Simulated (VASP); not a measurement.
## Lattice of GdZn, functional by functional

How much does the relaxed cell of GdZn depend on the functional? The starting structure is a computed structure from the Materials Project. The first relaxation on each setting starts from this cell expanded by 3 % in volume.

Main program and level: VASP 6.6.1; Kohn-Sham DFT with plane waves and PAW; PBEsol, LDA, PBE, PBEsol + D3(BJ), r2SCAN, PBEsol+U (Gd f 6 eV) and LDA+U (Gd f 6 eV).

### 1. The starting structure

The structure is cubic, space group Pm-3m (No. 221). The conventional cell has a = 3.584 Å, b = 3.584 Å, c = 3.584 Å, α = 90.00°, β = 90.00°, γ = 90.00°. Nearest to Gd lie 8 Zn at 3.10 Å. Nearest to Zn lie 8 Gd at 3.10 Å. Farther neighbours are not listed.

As a file:

```xyz
2
Lattice="3.5839 0.0000 0.0000 0.0000 3.5839 0.0000 0.0000 0.0000 3.5839" Properties=species:S:1:pos:R:3 pbc="T T T"
Gd    0.0000    0.0000    0.0000
Zn    1.7919    1.7919    1.7919
```

### 2. Relaxation with PBEsol

PBEsol restores the gradient expansion of exchange and is tuned for the cells of solids. This run starts from the cell of an earlier relaxation, which isn't shown; the restart sets up the plane waves anew.

INCAR

```
SYSTEM = GdZn
PREC = Accurate
ENCUT = 450
EDIFF = 1E-06
NELM = 150
ISMEAR = 1
SIGMA = 0.15
LREAL = .FALSE.
ALGO = Normal
GGA = PS
NBANDS = 27
ISPIN = 2
MAGMOM = 7 0
LASPH = .TRUE.
LMAXMIX = 6
AMIX = 0.2
BMIX = 1E-04
AMIX_MAG = 0.8
BMIX_MAG = 1E-04
LORBIT = 11
LWAVE = .FALSE.
LCHARG = .FALSE.
KPAR = 4
IBRION = 2
NSW = 50
ISIF = 3
EDIFFG = -0.006
```

POSCAR

```
GdZn
1.0
    3.5343720385      0.0000000000      0.0000000000
    0.0000000000      3.5343720385      0.0000000000
    0.0000000000      0.0000000000      3.5343720385
Gd Zn
1 1
Direct
    0.0000000000      0.0000000000      0.0000000000
    0.5000000000      0.5000000000      0.5000000000
```

KPOINTS

```
Automatic mesh
0
Gamma
12 12 12
0 0 0
```

PAW data sets: Gd and Zn (PBE family, release 64).

Command:

```sh
> mpirun -np 4 vasp_std
```

The log of the run:

```text
[banner, memory and clock lines left out]
running    4 mpi-ranks, on    1 nodes
 distrk:  each k-point on    1 cores,    4 groups
 distr:  one band on    1 cores,    1 groups

 POSCAR found type information on POSCAR GdZn
 POSCAR found :  2 types and       2 ions
|                                                                             |
|               ----> ADVICE to this user running VASP <----                  |
|                                                                             |
|     You enforced a specific xc type in the INCAR file but a different       |
|     [... a line on the potential file left out ...]
|     I HOPE YOU KNOW WHAT YOU ARE DOING!                                     |
|                                                                             |

 LDA part: xc-table for (Slater+PW92), standard interpolation
 POSCAR, INCAR and KPOINTS ok, starting setup
 FFT: planning ... GRIDC
 FFT: planning ... GRID_SOFT
 FFT: planning ... GRID
 WAVECAR not read
 entering main loop
       N       E                     dE             d eps       ncg     rms          rms(c)
DAV:   1     0.162815265765E+03    0.16282E+03   -0.10243E+04 12233   0.490E+03
DAV:   2     0.126989868886E+02   -0.15012E+03   -0.12857E+03 11395   0.365E+02
DAV:   3    -0.968212860940E+01   -0.22381E+02   -0.21768E+02 12833   0.120E+02
DAV:   4    -0.123914613099E+02   -0.27093E+01   -0.26893E+01 17697   0.295E+01
DAV:   5    -0.125121146865E+02   -0.12065E+00   -0.12047E+00 15409   0.771E+00    0.423E+01
DAV:   6    -0.140909434160E+02   -0.15788E+01   -0.37736E+00 12423   0.605E+01    0.301E+01
DAV:   7    -0.143179645357E+02   -0.22702E+00   -0.73582E-01 15984   0.147E+01    0.324E+01
DAV:   8    -0.143222424492E+02   -0.42779E-02   -0.39246E-02 12620   0.105E+00    0.341E+01
DAV:   9    -0.143159370790E+02    0.63054E-02   -0.83432E-03 15424   0.974E-01    0.235E+01
DAV:  10    -0.143126496311E+02    0.32874E-02   -0.10438E-02 12622   0.147E+00    0.130E+01
DAV:  11    -0.143103329658E+02    0.23167E-02   -0.13980E-02 14947   0.145E+00    0.672E+00
DAV:  12    -0.143137226883E+02   -0.33897E-02   -0.81231E-03 13248   0.133E+00    0.258E+00
DAV:  13    -0.143136539680E+02    0.68720E-04   -0.62014E-04 14974   0.208E-01    0.859E-01
DAV:  14    -0.143136615565E+02   -0.75886E-05   -0.67788E-05 15269   0.834E-02    0.160E-01
DAV:  15    -0.143136715196E+02   -0.99631E-05   -0.12131E-05 12841   0.338E-02    0.734E-02
DAV:  16    -0.143136712008E+02    0.31880E-06   -0.10789E-06  9127   0.991E-03
   1 F= -.14313671E+02 E0= -.14313286E+02  d E =-.143137E+02  mag=     7.4451
[...]
2 F= -.14313678E+02 E0= -.14313287E+02  d E =-.649323E-05  mag=     7.4500
[...]
3 F= -.14313703E+02 E0= -.14313314E+02  d E =-.314010E-04  mag=     7.4478
 curvature:  -0.14 expect dE=-0.662E-05 dE for cont linesearch -0.662E-05
 ZBRENT: interpolating
 opt :   0.3752  next Energy=   -14.313708 (dE=-0.371E-04)
 bond charge predicted
       N       E                     dE             d eps       ncg     rms          rms(c)
DAV:   1    -0.143138476038E+02   -0.14580E-03   -0.97966E-04 12730   0.597E-01    0.813E-01
DAV:   2    -0.143137199280E+02    0.12768E-03   -0.30664E-04 11885   0.507E-01    0.280E-01
DAV:   3    -0.143137130889E+02    0.68391E-05   -0.30339E-05 15281   0.812E-02    0.161E-01
DAV:   4    -0.143137103635E+02    0.27254E-05   -0.69265E-06 14568   0.542E-02    0.108E-01
DAV:   5    -0.143137099508E+02    0.41270E-06   -0.57167E-07  5981   0.134E-02
   4 F= -.14313710E+02 E0= -.14313322E+02  d E =-.387500E-04  mag=     7.4453
 curvature:  -0.12 expect dE=-0.427E-07 dE for cont linesearch -0.427E-07
 trial: gam= 0.00000 g(F)=  0.748E-65 g(S)=  0.369E-06 ort =-0.938E-05 (trialstep = 0.875E+00)
 search vector abs. value=  0.369E-06
 reached required accuracy - stopping structural energy minimisation
```

Run time: 2 min. Hardware: 4 MPI ranks of AMD EPYC 7R43, shared host; peak memory 0.92 GiB.

The logs omit lines about the potential files and the build; timing stands in the text.

OUTCAR, selected parts (step 2):

```text
ion  position               nearest neighbor table
   1  0.000  0.000  0.000-   2 3.06   2 3.06   2 3.06   2 3.06   2 3.06   2 3.06   2 3.06   2 3.06

  LATTYP: Found a simple cubic cell.
 ALAT       =     3.5343720385

 Subroutine GETGRP returns: Found 48 space group operations
 (whereof 48 operations were pure point group operations)

The static configuration has the point symmetry O_h .

 Found     84 irreducible k-points:

   k-points           NKPTS =     84   k-points in BZ     NKDIM =     84   number of bands    NBANDS=     27

   dimension x,y,z NGX =    24 NGY =   24 NGZ =   24
   dimension x,y,z NGXF=    48 NGYF=   48 NGZF=   48

   ENCUT  =  450.0 eV  33.07 Ry    5.75 a.u.   6.11  6.11  6.11*2*pi/ulx,y,z

   NELECT =      30.0000    total number of electrons

 k-points in reciprocal lattice and weights: Automatic mesh
   0.00000000  0.00000000  0.00000000       0.001
   0.08333333  0.00000000  0.00000000       0.003
   0.16666667  0.00000000  0.00000000       0.003
   0.25000000  0.00000000  0.00000000       0.003
   0.33333333  0.00000000  0.00000000       0.003
   0.41666667  0.00000000  0.00000000       0.003
   0.50000000  0.00000000  0.00000000       0.002
   0.08333333  0.08333333  0.00000000       0.007
   0.16666667  0.08333333  0.00000000       0.014
[...]
0.50000000  0.50000000  0.41666667       0.003
   0.50000000  0.50000000  0.50000000       0.001

 average (electrostatic) potential at core
       1 -42.2335       2 -36.0324

 E-fermi :   3.1111

 spin component 1
 k-point     1 :       0.0000    0.0000    0.0000
  band No.  band energies     occupation
    ...
     15      -1.3818      1.00000
     16      -1.3818      1.00000
     17      -1.3403      1.00000
     18       2.5882      1.00000
     19       2.5882      1.00000
     20       7.6693      0.00000
     21       7.6693      0.00000
     22       7.6693      0.00000
     23       8.2040      0.00000
     24       8.2040      0.00000
    ...

 k-point     2 :       0.0833    0.0000    0.0000
  band No.  band energies     occupation
    ...
     15      -1.3783      1.00000
     16      -1.3783      1.00000
     17      -1.3397      1.00000
     18       2.6093      1.00001
     19       2.6139      1.00001
     20       6.9272      0.00000
     21       6.9272      0.00000
     22       7.6794      0.00000
     23       7.7984      0.00000
     24       9.0025      0.00000
    ...

 k-point     3 :       0.1667    0.0000    0.0000
  band No.  band energies     occupation
    ...
     15      -1.3668      1.00000
     16      -1.3668      1.00000
     17      -1.3380      1.00000
     18       2.5544      1.00000
     19       2.6863      1.00023
     20       6.0690     -0.00000
     21       6.0690     -0.00000
     22       7.1792      0.00000
     23       7.7072      0.00000
     24      10.0394      0.00000
    ...

 k-point     4 :       0.2500    0.0000    0.0000
  band No.  band energies     occupation
    ...
     15      -1.3495      1.00000
     16      -1.3495      1.00000
     17      -1.3354      1.00000
     18       2.1505      1.00000
     19       2.7915      1.00514
     20       5.3416     -0.00000
     21       5.3416     -0.00000
     22       7.0859      0.00000
     23       7.7459      0.00000
     24      11.0977      0.00000
    ...

 k-point     5 :       0.3333    0.0000    0.0000
  band No.  band energies     occupation
    ...
     15      -1.3329      1.00000
     16      -1.3310      1.00000
     17      -1.3310      1.00000
     18       1.3441      1.00000
     19       2.9051      1.03271
     20       4.7903     -0.00000
     21       4.7903     -0.00000
     22       7.6847      0.00000
     23       7.7855      0.00000
     24      11.8297      0.00000
    ...

 k-point     6 :       0.4167    0.0000    0.0000
  band No.  band energies     occupation
    ...
     15      -1.3310      1.00000
     16      -1.3165      1.00000
     17      -1.3165      1.00000
     18       0.3544      1.00000
     19       2.9944      0.98417
     20       4.4461     -0.00000
     21       4.4461     -0.00000
     22       7.8150      0.00000
     23       8.6405      0.00000
     24      11.3030      0.00000
    ...

  Total        0.0022569      0.0022569      0.0022569      0.0000000     -0.0000000      0.0000000
  in kB        0.0820267      0.0820267      0.0820267      0.0000000     -0.0000000      0.0000000
  external PRESSURE =       0.0820267 kB  Pullay stress =       0.0000000 kB

  energy-cutoff  :      450.00
  volume of cell :       44.08
      direct lattice vectors                 reciprocal lattice vectors
     3.532535842 -0.000000000  0.000000000     0.283082761  0.000000000  0.000000000
    -0.000000000  3.532535842 -0.000000000     0.000000000  0.283082761  0.000000000
    -0.000000000 -0.000000000  3.532535842    -0.000000000  0.000000000  0.283082761

 POSITION                                       TOTAL-FORCE (eV/Angst)
 -----------------------------------------------------------------------------------
      0.00000      0.00000      0.00000         0.000000      0.000000      0.000000
      1.76627      1.76627      1.76627        -0.000000     -0.000000      0.000000
 -----------------------------------------------------------------------------------
    total drift:                                0.000000      0.000000     -0.000000

  FREE ENERGIE OF THE ION-ELECTRON SYSTEM (eV)
  ---------------------------------------------------
  free  energy   TOTEN  =       -14.3137099508 eV

  energy  without entropy=      -14.3125448593  energy(sigma->0) =      -14.31332159

 reached required accuracy - stopping structural energy minimisation

 total charge
# of ion       s       p       d       f       tot
--------------------------------------------------
    1        2.052   5.570   0.593   6.996  15.211
    2        0.698   0.423   9.688   0.000  10.809
--------------------------------------------------
tot          2.750   5.993  10.281   6.996  26.020

 magnetization (x)
# of ion       s       p       d       f       tot
--------------------------------------------------
    1        0.002  -0.057   0.196   6.792   6.933
    2       -0.024   0.021   0.013   0.000   0.010
--------------------------------------------------
tot         -0.022  -0.036   0.209   6.792   6.943

[... 6 further parts left out ...]
```

CONTCAR:

```
GdZn
   1.00000000000000
     3.5325358416741230   -0.0000000000000000    0.0000000000000000
    -0.0000000000000000    3.5325358416741230   -0.0000000000000000
    -0.0000000000000000   -0.0000000000000000    3.5325358416741230
  Gd              Zn
     1     1
Direct
     0.0000000000000000    0.0000000000000000    0.0000000000000000
     0.5000000000000000    0.5000000000000000    0.5000000000000000
```

The cell holds one magnetic atom, so no antiferromagnetic order fits into it. The PAW data sets were made with PBE, which is usual practice but a small mismatch for other functionals. The run keeps the 48 symmetry operations of its start, so it cannot find a distortion of lower symmetry.

With PBEsol the relaxed cell holds 22.041 Å³ an atom, -4.23 % against the starting cell, with a = 3.533 Å.

### 3. Relaxation with LDA

LDA, the lowest rung, knows the local density alone. This run starts from the cell of an earlier relaxation, which isn't shown; the restart sets up the plane waves anew.

INCAR: that of step 2 with these lines changed.

```diff
@@ -9,3 +9,3 @@
 ALGO = Normal
-GGA = PS
+GGA = CA
 NBANDS = 27
```

POSCAR

```
GdZn
1.0
    3.4905366812      0.0000000000      0.0000000000
    0.0000000000      3.4905366812      0.0000000000
    0.0000000000      0.0000000000      3.4905366812
Gd Zn
1 1
Direct
    0.0000000000      0.0000000000      0.0000000000
    0.5000000000      0.5000000000      0.5000000000
```

KPOINTS is that of step 2.

Command:

```sh
> mpirun -np 4 vasp_std
```

The log of the run:

```text
[banner, memory and clock lines left out]
running    4 mpi-ranks, on    1 nodes
[...]
[... a notice as in an earlier step ...]

 LDA part: xc-table for (Slater(with rela. corr.)+CA(PZ))
 , standard interpolation
 POSCAR, INCAR and KPOINTS ok, starting setup
[...]
entering main loop
       N       E                     dE             d eps       ncg     rms          rms(c)
DAV:   1     0.160259313174E+03    0.16026E+03   -0.10226E+04 12330   0.490E+03
DAV:   2     0.111103741589E+02   -0.14915E+03   -0.12794E+03 11442   0.366E+02
DAV:   3    -0.101053536546E+02   -0.21216E+02   -0.20581E+02 12654   0.119E+02
DAV:   4    -0.128031941552E+02   -0.26978E+01   -0.26751E+01 17752   0.296E+01
[...]
DAV:  16    -0.142725707779E+02    0.16447E-05   -0.43694E-06 11083   0.387E-02    0.988E-02
DAV:  17    -0.142725697132E+02    0.10647E-05   -0.18767E-06  9285   0.138E-02    0.231E-02
DAV:  18    -0.142725696933E+02    0.19848E-07   -0.27193E-07  5808   0.990E-03
   1 F= -.14272570E+02 E0= -.14272175E+02  d E =-.142726E+02  mag=     7.3036
[... from here on, the cycles between the ionic steps are left out ...]
   2 F= -.14272736E+02 E0= -.14272334E+02  d E =-.166182E-03  mag=     7.3047
   3 F= -.14272791E+02 E0= -.14272391E+02  d E =-.220967E-03  mag=     7.3054
   4 F= -.14272742E+02 E0= -.14272342E+02  d E =-.172189E-03  mag=     7.3031
[...]
reached required accuracy - stopping structural energy minimisation
```

The job ended after 2 min (4 MPI ranks; peak memory 0.85 GiB; 8 min of CPU time).

OUTCAR, selected parts (step 3):

```text
  Total       -0.0031867     -0.0031867     -0.0031867      0.0000000      0.0000000      0.0000000
  in kB       -0.1204429     -0.1204429     -0.1204429      0.0000000      0.0000000      0.0000000
  external PRESSURE =      -0.1204429 kB  Pullay stress =       0.0000000 kB

 POSITION                                       TOTAL-FORCE (eV/Angst)
 -----------------------------------------------------------------------------------
      0.00000      0.00000      0.00000         0.000000      0.000000      0.000000
      1.74338      1.74338      1.74338        -0.000000     -0.000000      0.000000
 -----------------------------------------------------------------------------------
    total drift:                                0.000000      0.000000     -0.000000

  FREE ENERGIE OF THE ION-ELECTRON SYSTEM (eV)
  ---------------------------------------------------
  free  energy   TOTEN  =       -14.2727418820 eV

  energy  without entropy=      -14.2715423173  energy(sigma->0) =      -14.27234203

 magnetization (x)
# of ion       s       p       d       f       tot
--------------------------------------------------
    1        0.003  -0.046   0.180   6.742   6.880
    2       -0.021   0.014   0.013   0.000   0.006
--------------------------------------------------
tot         -0.018  -0.032   0.194   6.742   6.886

[... 2 parts as in an earlier step ...]

[... 2 further parts left out ...]
[key lines of the parts left out:]
E-fermi :   3.1969
```

With LDA the relaxed cell holds 21.195 Å³ an atom, -7.91 % against the starting cell, with a = 3.487 Å. That is -3.84 % from PBEsol.

### 4. Relaxation with PBE

PBE, the usual starting point, adds the gradient of the density.

INCAR: that of step 3 with these lines changed.

```diff
@@ -9,3 +9,3 @@
 ALGO = Normal
-GGA = CA
+GGA = PE
 NBANDS = 27
```

POSCAR

```
GdZn
1.0
    3.6193363852      0.0000000000      0.0000000000
    0.0000000000      3.6193363852      0.0000000000
    0.0000000000      0.0000000000      3.6193363852
Gd Zn
1 1
Direct
    0.0000000000      0.0000000000      0.0000000000
    0.5000000000      0.5000000000      0.5000000000
```

KPOINTS is that of step 3.

Command:

```sh
> mpirun -np 4 vasp_std
```

The log of the run:

```text
[banner, memory and clock lines left out]
running    4 mpi-ranks, on    1 nodes
[...]
LDA part: xc-table for (Slater+PW92), standard interpolation
 POSCAR, INCAR and KPOINTS ok, starting setup
[...]
entering main loop
       N       E                     dE             d eps       ncg     rms          rms(c)
DAV:   1     0.164442152446E+03    0.16444E+03   -0.10306E+04 12327   0.485E+03
DAV:   2     0.141748546886E+02   -0.15027E+03   -0.12910E+03 11432   0.362E+02
DAV:   3    -0.865981239848E+01   -0.22835E+02   -0.22262E+02 12678   0.119E+02
DAV:   4    -0.113311192592E+02   -0.26713E+01   -0.26487E+01 17695   0.291E+01
[...]
DAV:  15    -0.135243212771E+02   -0.26705E-04   -0.19089E-05 11900   0.300E-02    0.103E-01
DAV:  16    -0.135243264916E+02   -0.52146E-05   -0.59913E-06 12076   0.157E-02    0.171E-02
DAV:  17    -0.135243270628E+02   -0.57115E-06   -0.20745E-06  9872   0.160E-02
   1 F= -.13524327E+02 E0= -.13524105E+02  d E =-.135243E+02  mag=     7.4609
[...]
DAV:  12    -0.135260865814E+02   -0.27888E-06   -0.41397E-06 12230   0.267E-02
   2 F= -.13526087E+02 E0= -.13525809E+02  d E =-.175952E-02  mag=     7.4622
 trial-energy change:   -0.001760  1 .order   -0.001716   -0.004599    0.001167
 step:   0.8047(harm=  0.7976)  dis= 0.00000  next Energy=   -13.526200 (dE=-0.187E-02)
[...]
N       E                     dE             d eps       ncg     rms          rms(c)
DAV:   1    -0.135374096687E+02   -0.11323E-01   -0.66869E-02 12620   0.464E+00    0.407E+00
DAV:   2    -0.135275834428E+02    0.98262E-02   -0.28386E-02 11425   0.472E+00    0.148E+00
DAV:   3    -0.135268938055E+02    0.68964E-03   -0.20326E-03 16027   0.739E-01    0.101E+00
DAV:   4    -0.135264823220E+02    0.41148E-03   -0.35835E-04 15869   0.401E-01    0.202E-01
[...]
DAV:   8    -0.135261762312E+02   -0.11312E-05   -0.34476E-06 10367   0.125E-02    0.409E-01
DAV:   9    -0.135261782433E+02   -0.20121E-05   -0.91605E-06 12397   0.352E-02    0.812E-02
DAV:  10    -0.135261788933E+02   -0.65002E-06   -0.17713E-06  9366   0.936E-03
   3 F= -.13526179E+02 E0= -.13525910E+02  d E =-.185183E-02  mag=     7.4608
[...]
reached required accuracy - stopping structural energy minimisation
```

The job ended after 3.1 min (4 MPI ranks; peak memory 1 GiB).

Parts of OUTCAR (step 4):

```text
  Total       -0.0028346     -0.0028346     -0.0028346      0.0000000      0.0000000     -0.0000000
  in kB       -0.0972094     -0.0972094     -0.0972094      0.0000000      0.0000000     -0.0000000
  external PRESSURE =      -0.0972094 kB  Pullay stress =       0.0000000 kB

 POSITION                                       TOTAL-FORCE (eV/Angst)
 -----------------------------------------------------------------------------------
      0.00000      0.00000      0.00000        -0.000000     -0.000000      0.000000
      1.80081      1.80081      1.80081         0.000000      0.000000      0.000000
 -----------------------------------------------------------------------------------
    total drift:                                0.000000      0.000000      0.000000

  FREE ENERGIE OF THE ION-ELECTRON SYSTEM (eV)
  ---------------------------------------------------
  free  energy   TOTEN  =       -13.5261788933 eV

  energy  without entropy=      -13.5253723037  energy(sigma->0) =      -13.52591003

 magnetization (x)
# of ion       s       p       d       f       tot
--------------------------------------------------
    1        0.001  -0.066   0.193   6.795   6.923
    2       -0.026   0.021   0.012   0.000   0.007
--------------------------------------------------
tot         -0.025  -0.046   0.205   6.795   6.930

[... 2 parts as in an earlier step ...]

[... 2 further parts left out ...]
[key lines of the parts left out:]
E-fermi :   2.9613
```

With PBE the relaxed cell holds 23.360 Å³ an atom, +1.50 % against the starting cell, with a = 3.602 Å. That is +5.98 % from PBEsol.

[end of part 1 of 2]

[Lines on the potential files, build, host, timing and source positions are cut from VASP's logs without a mark.]

[Logs are printed without paths, hosts, clocks, repeated set-up lines and the standing remarks that a program may print on its own settings, such as how far it seeks lower states.]

[Hosts, paths, dates, database ids (printed as entryN), source tags and the programs' standing remarks are cut or masked in the printed files.]
